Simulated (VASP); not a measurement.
# glycol on the (1 0 0) face of ZrC, part 5 of 12

Aim: how strongly glycol binds to the (1 0 0) face of ZrC, and how it shifts the vacuum level. The molecule starts over a bridge site, upright. The start is a cell from a database of measured crystal structures.

VASP 6.6.1, plane waves and PAW; the level of theory is named at each step.

So far. Step 2 (Relaxing the slab): The run ended after 13 ionic steps, 0.553 eV below its first step, once the forces on the free atoms met EDIFFG = -0.03. Step 3 (Potential and states of the slab): The vacuum level lies 3.80 eV above the Fermi level at the upper face; the two faces differ by 0.16 eV, the step that the slab's dipole of 0.038 e·Å makes.

## Step 5: Going on with the relaxation

Level of this step: PBEsol; plane waves and PAW (C, O, H) (VASP).

The relaxation goes on from its last finished geometry.

Contents of INCAR:

```
SYSTEM = H3CO
PREC = Normal
ENCUT = 400
EDIFF = 1E-05
NELM = 120
ISMEAR = 0
SIGMA = 0.01
LREAL = Auto
ALGO = Fast
GGA = PS
NBANDS = 23
LORBIT = 11
LWAVE = .FALSE.
LCHARG = .FALSE.
LASPH = .TRUE.
IBRION = 2
NSW = 40
ISIF = 2
EDIFFG = -0.03
POTIM = 0.25
MAXMIX = 40
ISYM = 0
```

Contents of POSCAR:

```
H3CO
1.0
   14.0000000000      0.0000000000      0.0000000000
    0.0000000000     14.5000000000      0.0000000000
    0.0000000000      0.0000000000     16.0000000000
C O H
2 2 6
Direct
    0.4876677291      0.4814975040      0.5169352830
    0.4727852786      0.4953882378      0.4244066515
    0.5206196956      0.5678393314      0.5487615406
    0.5597396758      0.5145015448      0.3822883477
    0.5399135121      0.5603728089      0.6067978003
    0.5416492513      0.4263577649      0.5272087090
    0.4193272502      0.4605300529      0.5467465378
    0.4433823867      0.4321669758      0.3958443162
    0.4203958861      0.5519381099      0.4154207021
    0.5907161145      0.5638658295      0.4139713918
```

Contents of KPOINTS:

```
Automatic mesh
0
Gamma
1 1 1
0 0 0
```

The projector-augmented-wave data sets are C, O and H (PBE family, release 64).

Started as:

```
> export OMP_NUM_THREADS=5
> mpirun -np 1 vasp_gam
```

Log:

```text
[... set-up lines as in an earlier step ...]
 entering main loop
       N       E                     dE             d eps       ncg     rms          rms(c)
DAV:   1     0.203279675327E+03    0.20328E+03   -0.61220E+03    62   0.508E+02
DAV:   2     0.483588924697E+02   -0.15492E+03   -0.15204E+03    77   0.111E+02
DAV:   3    -0.456911652072E+02   -0.94050E+02   -0.93349E+02    68   0.783E+01
DAV:   4    -0.589371633595E+02   -0.13246E+02   -0.13227E+02    60   0.401E+01
DAV:   5    -0.591729686219E+02   -0.23581E+00   -0.23576E+00    69   0.655E+00    0.125E+01
RMM:   6    -0.549779376448E+02    0.41950E+01   -0.79561E+00    46   0.132E+01    0.614E+00
RMM:   7    -0.543072494056E+02    0.67069E+00   -0.34981E+00    46   0.754E+00    0.311E+00
RMM:   8    -0.541646717991E+02    0.14258E+00   -0.41127E-01    46   0.348E+00    0.676E-01
RMM:   9    -0.541394330146E+02    0.25239E-01   -0.13041E-01    49   0.135E+00    0.305E-01
RMM:  10    -0.541423770323E+02   -0.29440E-02   -0.30850E-02    46   0.771E-01    0.259E-01
RMM:  11    -0.541418005241E+02    0.57651E-03   -0.14759E-02    46   0.669E-01    0.175E-01
RMM:  12    -0.541465183836E+02   -0.47179E-02   -0.96001E-03    48   0.343E-01    0.714E-02
RMM:  13    -0.541505833745E+02   -0.40650E-02   -0.41525E-03    46   0.276E-01    0.864E-02
RMM:  14    -0.541560269711E+02   -0.54436E-02   -0.17297E-03    46   0.185E-01    0.191E-02
RMM:  15    -0.541592158843E+02   -0.31889E-02   -0.71090E-04    46   0.102E-01    0.143E-02
RMM:  16    -0.541610358242E+02   -0.18199E-02   -0.47558E-04    46   0.618E-02    0.585E-03
RMM:  17    -0.541616143592E+02   -0.57854E-03   -0.13381E-04    46   0.377E-02    0.906E-03
RMM:  18    -0.541618479848E+02   -0.23363E-03   -0.42140E-05    39   0.275E-02    0.505E-03
RMM:  19    -0.541619458798E+02   -0.97895E-04   -0.12937E-05    34   0.130E-02    0.145E-03
RMM:  20    -0.541620060672E+02   -0.60187E-04   -0.48343E-06    33   0.854E-03    0.101E-03
RMM:  21    -0.541620273433E+02   -0.21276E-04   -0.16560E-06    27   0.477E-03    0.439E-04
RMM:  22    -0.541620373638E+02   -0.10021E-04   -0.70427E-07    27   0.402E-03    0.688E-04
RMM:  23    -0.541620403890E+02   -0.30252E-05   -0.13903E-07    22   0.277E-03
   1 F= -.54162040E+02 E0= -.54162040E+02  d E =-.541620E+02
 curvature:   0.00 expect dE= 0.000E+00 dE for cont linesearch  0.000E+00
 trial: gam= 0.00000 g(F)=  0.120E-02 g(S)=  0.000E+00 ort = 0.000E+00 (trialstep = 0.100E+01)
 search vector abs. value=  0.120E-02
 bond charge predicted
       N       E                     dE             d eps       ncg     rms          rms(c)
DAV:   1    -0.541623232453E+02   -0.28588E-03   -0.70191E-02    46   0.168E+00    0.614E-02
RMM:   2    -0.541623527591E+02   -0.29514E-04   -0.14877E-03    46   0.247E-01    0.530E-02
RMM:   3    -0.541623764839E+02   -0.23725E-04   -0.36988E-04    47   0.106E-01    0.196E-02
RMM:   4    -0.541623981954E+02   -0.21712E-04   -0.77016E-05    46   0.481E-02    0.672E-03
RMM:   5    -0.541624104517E+02   -0.12256E-04   -0.36992E-05    41   0.295E-02    0.799E-03
RMM:   6    -0.541624052353E+02    0.52163E-05   -0.80146E-06    33   0.149E-02
   2 F= -.54162405E+02 E0= -.54162405E+02  d E =-.364846E-03
[... from here on, the cycles between the ionic steps are left out ...]
   3 F= -.54162474E+02 E0= -.54162474E+02  d E =-.433609E-03
   4 F= -.54162644E+02 E0= -.54162644E+02  d E =-.170406E-03
   5 F= -.54162683E+02 E0= -.54162683E+02  d E =-.209276E-03
   6 F= -.54162821E+02 E0= -.54162821E+02  d E =-.137696E-03
   7 F= -.54162964E+02 E0= -.54162964E+02  d E =-.281110E-03
   8 F= -.54163070E+02 E0= -.54163070E+02  d E =-.105711E-03
   9 F= -.54163220E+02 E0= -.54163220E+02  d E =-.255474E-03
  10 F= -.54163437E+02 E0= -.54163437E+02  d E =-.217380E-03
  11 F= -.54163552E+02 E0= -.54163552E+02  d E =-.332502E-03
  12 F= -.54163697E+02 E0= -.54163697E+02  d E =-.144143E-03
  13 F= -.54164014E+02 E0= -.54164014E+02  d E =-.461868E-03
  14 F= -.54164087E+02 E0= -.54164087E+02  d E =-.534452E-03
  15 F= -.54164168E+02 E0= -.54164168E+02  d E =-.615450E-03
  16 F= -.54164446E+02 E0= -.54164446E+02  d E =-.278468E-03
  17 F= -.54164607E+02 E0= -.54164607E+02  d E =-.439622E-03
  18 F= -.54164917E+02 E0= -.54164917E+02  d E =-.309813E-03
  19 F= -.54165113E+02 E0= -.54165113E+02  d E =-.505584E-03
  20 F= -.54165380E+02 E0= -.54165380E+02  d E =-.267067E-03
  21 F= -.54165526E+02 E0= -.54165526E+02  d E =-.412716E-03
  22 F= -.54165878E+02 E0= -.54165878E+02  d E =-.352738E-03
  23 F= -.54165978E+02 E0= -.54165978E+02  d E =-.452316E-03
  24 F= -.54166068E+02 E0= -.54166068E+02  d E =-.542171E-03
  25 F= -.54166304E+02 E0= -.54166304E+02  d E =-.235706E-03
  26 F= -.54166402E+02 E0= -.54166402E+02  d E =-.334415E-03
  27 F= -.54166526E+02 E0= -.54166526E+02  d E =-.124159E-03
  28 F= -.54166742E+02 E0= -.54166742E+02  d E =-.339699E-03
  29 F= -.54166794E+02 E0= -.54166794E+02  d E =-.391864E-03
  30 F= -.54166918E+02 E0= -.54166918E+02  d E =-.123956E-03
  31 F= -.54167038E+02 E0= -.54167038E+02  d E =-.244198E-03
  32 F= -.54166967E+02 E0= -.54166967E+02  d E =-.173288E-03
  33 F= -.54167052E+02 E0= -.54167052E+02  d E =-.258316E-03
  34 F= -.54167165E+02 E0= -.54167165E+02  d E =-.112960E-03
  35 F= -.54167236E+02 E0= -.54167236E+02  d E =-.183092E-03
  36 F= -.54167249E+02 E0= -.54167249E+02  d E =-.196132E-03
 curvature:  -4.70 expect dE=-0.749E-03 dE for cont linesearch -0.769E-06
 trial: gam= 0.56157 g(F)=  0.159E-03 g(S)=  0.000E+00 ort = 0.157E-04 (trialstep = 0.819E+00)
 search vector abs. value=  0.653E-03
 bond charge predicted
       N       E                     dE             d eps       ncg     rms          rms(c)
DAV:   1    -0.541673338994E+02   -0.88031E-04   -0.82309E-03    53   0.584E-01    0.246E-02
RMM:   2    -0.541673259719E+02    0.79276E-05   -0.16556E-04    46   0.798E-02    0.121E-02
RMM:   3    -0.541673479072E+02   -0.21935E-04   -0.48203E-05    44   0.357E-02    0.160E-02
RMM:   4    -0.541673513164E+02   -0.34092E-05   -0.75584E-06    33   0.145E-02
  37 F= -.54167351E+02 E0= -.54167351E+02  d E =-.102685E-03
 trial-energy change:   -0.000103  1 .order   -0.000095   -0.000138   -0.000052
 step:   1.3087(harm=  1.3087)  dis= 0.00207  next Energy=   -54.167359 (dE=-0.110E-03)
 reached required accuracy - stopping structural energy minimisation
```

Run time: 2.2 min. Hardware: 1 × NVIDIA H100 80GB HBM3, 81559 MiB with 1 MPI rank of AMD EPYC 7R13 (Zen 3), card shared with another run, shared host; peak memory 2.1 GiB.

Parts of OUTCAR (step 5):

```text
   NELECT =      26.0000    total number of electrons

 E-fermi :  -5.9730

 k-point     1 :       0.0000    0.0000    0.0000
  band No.  band energies     occupation
    ...
      9      -9.7495      2.00000
     10      -8.4337      2.00000
     11      -7.6807      2.00000
     12      -6.5303      2.00000
     13      -6.0189      2.00000
     14      -0.7002      0.00000
     15      -0.0570      0.00000
     16       0.1496      0.00000
     17       0.3218      0.00000
     18       0.3736      0.00000
    ...

  Total       -1.8274813     -1.8066530     -1.9449548      0.1781646      0.1076159      0.0022874
  in kB       -0.9014621     -0.8911880     -0.9594097      0.0878852      0.0530849      0.0011283
  external PRESSURE =      -0.9173533 kB  Pullay stress =       0.0000000 kB

 POSITION                                       TOTAL-FORCE (eV/Angst)
 -----------------------------------------------------------------------------------
      6.80936      6.98685      8.27059         0.002587      0.007317      0.007951
      6.62030      7.17078      6.78600        -0.012766     -0.003166     -0.003738
      7.31177      8.23095      8.76372         0.001341      0.013386     -0.005022
      7.84331      7.48681      6.14445         0.015167      0.009542     -0.011672
      7.63575      8.10839      9.67313         0.011621      0.005378      0.003777
      7.53640      6.16991      8.45148         0.004397     -0.009663      0.001790
      5.84455      6.72335      8.75134        -0.016186     -0.003913     -0.008713
      6.24476      6.23627      6.33559         0.001691     -0.018722     -0.005380
      5.86077      7.96306      6.61049        -0.001079      0.010671      0.009678
      8.23978      8.21328      6.66731        -0.006772     -0.010830      0.011327
 -----------------------------------------------------------------------------------
    total drift:                                0.007722     -0.003089      0.008743

  FREE ENERGIE OF THE ION-ELECTRON SYSTEM (eV)
  ---------------------------------------------------
  free  energy   TOTEN  =       -54.1673513164 eV

  energy  without entropy=      -54.1673513164  energy(sigma->0) =      -54.16735132

[... 6 parts as in an earlier step ...]

[... 4 further parts left out ...]
```

Relaxation path (22 of 37):

```
step  energy less that of the first step (eV)  largest force (eV/Å)
   1                                   0.0000                0.1234
   3                                  -0.0004                0.0630
   4                                  -0.0006                0.0403
   6                                  -0.0008                0.0530
   8                                  -0.0010                0.0369
  10                                  -0.0014                0.0477
  11                                  -0.0015                0.0685
  13                                  -0.0020                0.0610
  15                                  -0.0021                0.0764
  16                                  -0.0024                0.0613
  18                                  -0.0029                0.0517
  20                                  -0.0033                0.0613
  22                                  -0.0038                0.0426
  23                                  -0.0039                0.0346
  25                                  -0.0043                0.0345
  27                                  -0.0045                0.0688
  28                                  -0.0047                0.0625
  30                                  -0.0049                0.0353
  32                                  -0.0049                0.0965
  34                                  -0.0051                0.0379
  35                                  -0.0052                0.0458
  37                                  -0.0053                0.0214
```

The atoms that moved most (Å):

```
atom      dx      dy      dz  length
  H5   0.077  -0.017  -0.036   0.086
 H10  -0.030   0.037   0.044   0.065
  H9  -0.025  -0.040  -0.036   0.059
  H7  -0.026   0.046   0.003   0.053
  H6  -0.047  -0.012   0.016   0.051
  H8   0.037  -0.030   0.002   0.048
  O4   0.007   0.027   0.028   0.039
  O3   0.023  -0.003  -0.016   0.028
```

The relaxed structure:

```xyz
10
Lattice="14.0000 0.0000 0.0000 0.0000 14.5000 0.0000 0.0000 0.0000 16.0000" Properties=species:S:1:pos:R:3
C     6.8094    6.9868    8.2706
C     6.6203    7.1708    6.7860
O     7.3118    8.2310    8.7637
O     7.8433    7.4868    6.1444
H     7.6357    8.1084    9.6731
H     7.5364    6.1699    8.4515
H     5.8446    6.7233    8.7513
H     6.2448    6.2363    6.3356
H     5.8608    7.9631    6.6105
H     8.2398    8.2133    6.6673
```

This step gave:

| Quantity | Value |
| --- | --- |
| electronic steps | 171 |
| electrons | 26 |
| free energy (TOTEN) | -54.1674 eV |
| gap between the highest filled and lowest empty level | 5.319 eV |

The run ended after 37 ionic steps, 0.005 eV below its first step, once the forces on the free atoms met EDIFFG = -0.03.

(Continued in part 6 of 12.)

[Lines on the potential files, build, host, timing and source positions are cut from VASP's logs without a mark.]

[Logs are printed without paths, hosts, clocks, repeated set-up lines and the standing remarks that a program may print on its own settings, such as how far it seeks lower states.]

[Hosts, paths, dates, database ids (printed as entryN), source tags and the programs' standing remarks are cut or masked in the printed files.]

[Runs that stopped without an error message from VASP are left out.]

[In band tables of VASP the shares of atoms and orbitals are scaled to a sum of 1 inside the atoms' spheres.]
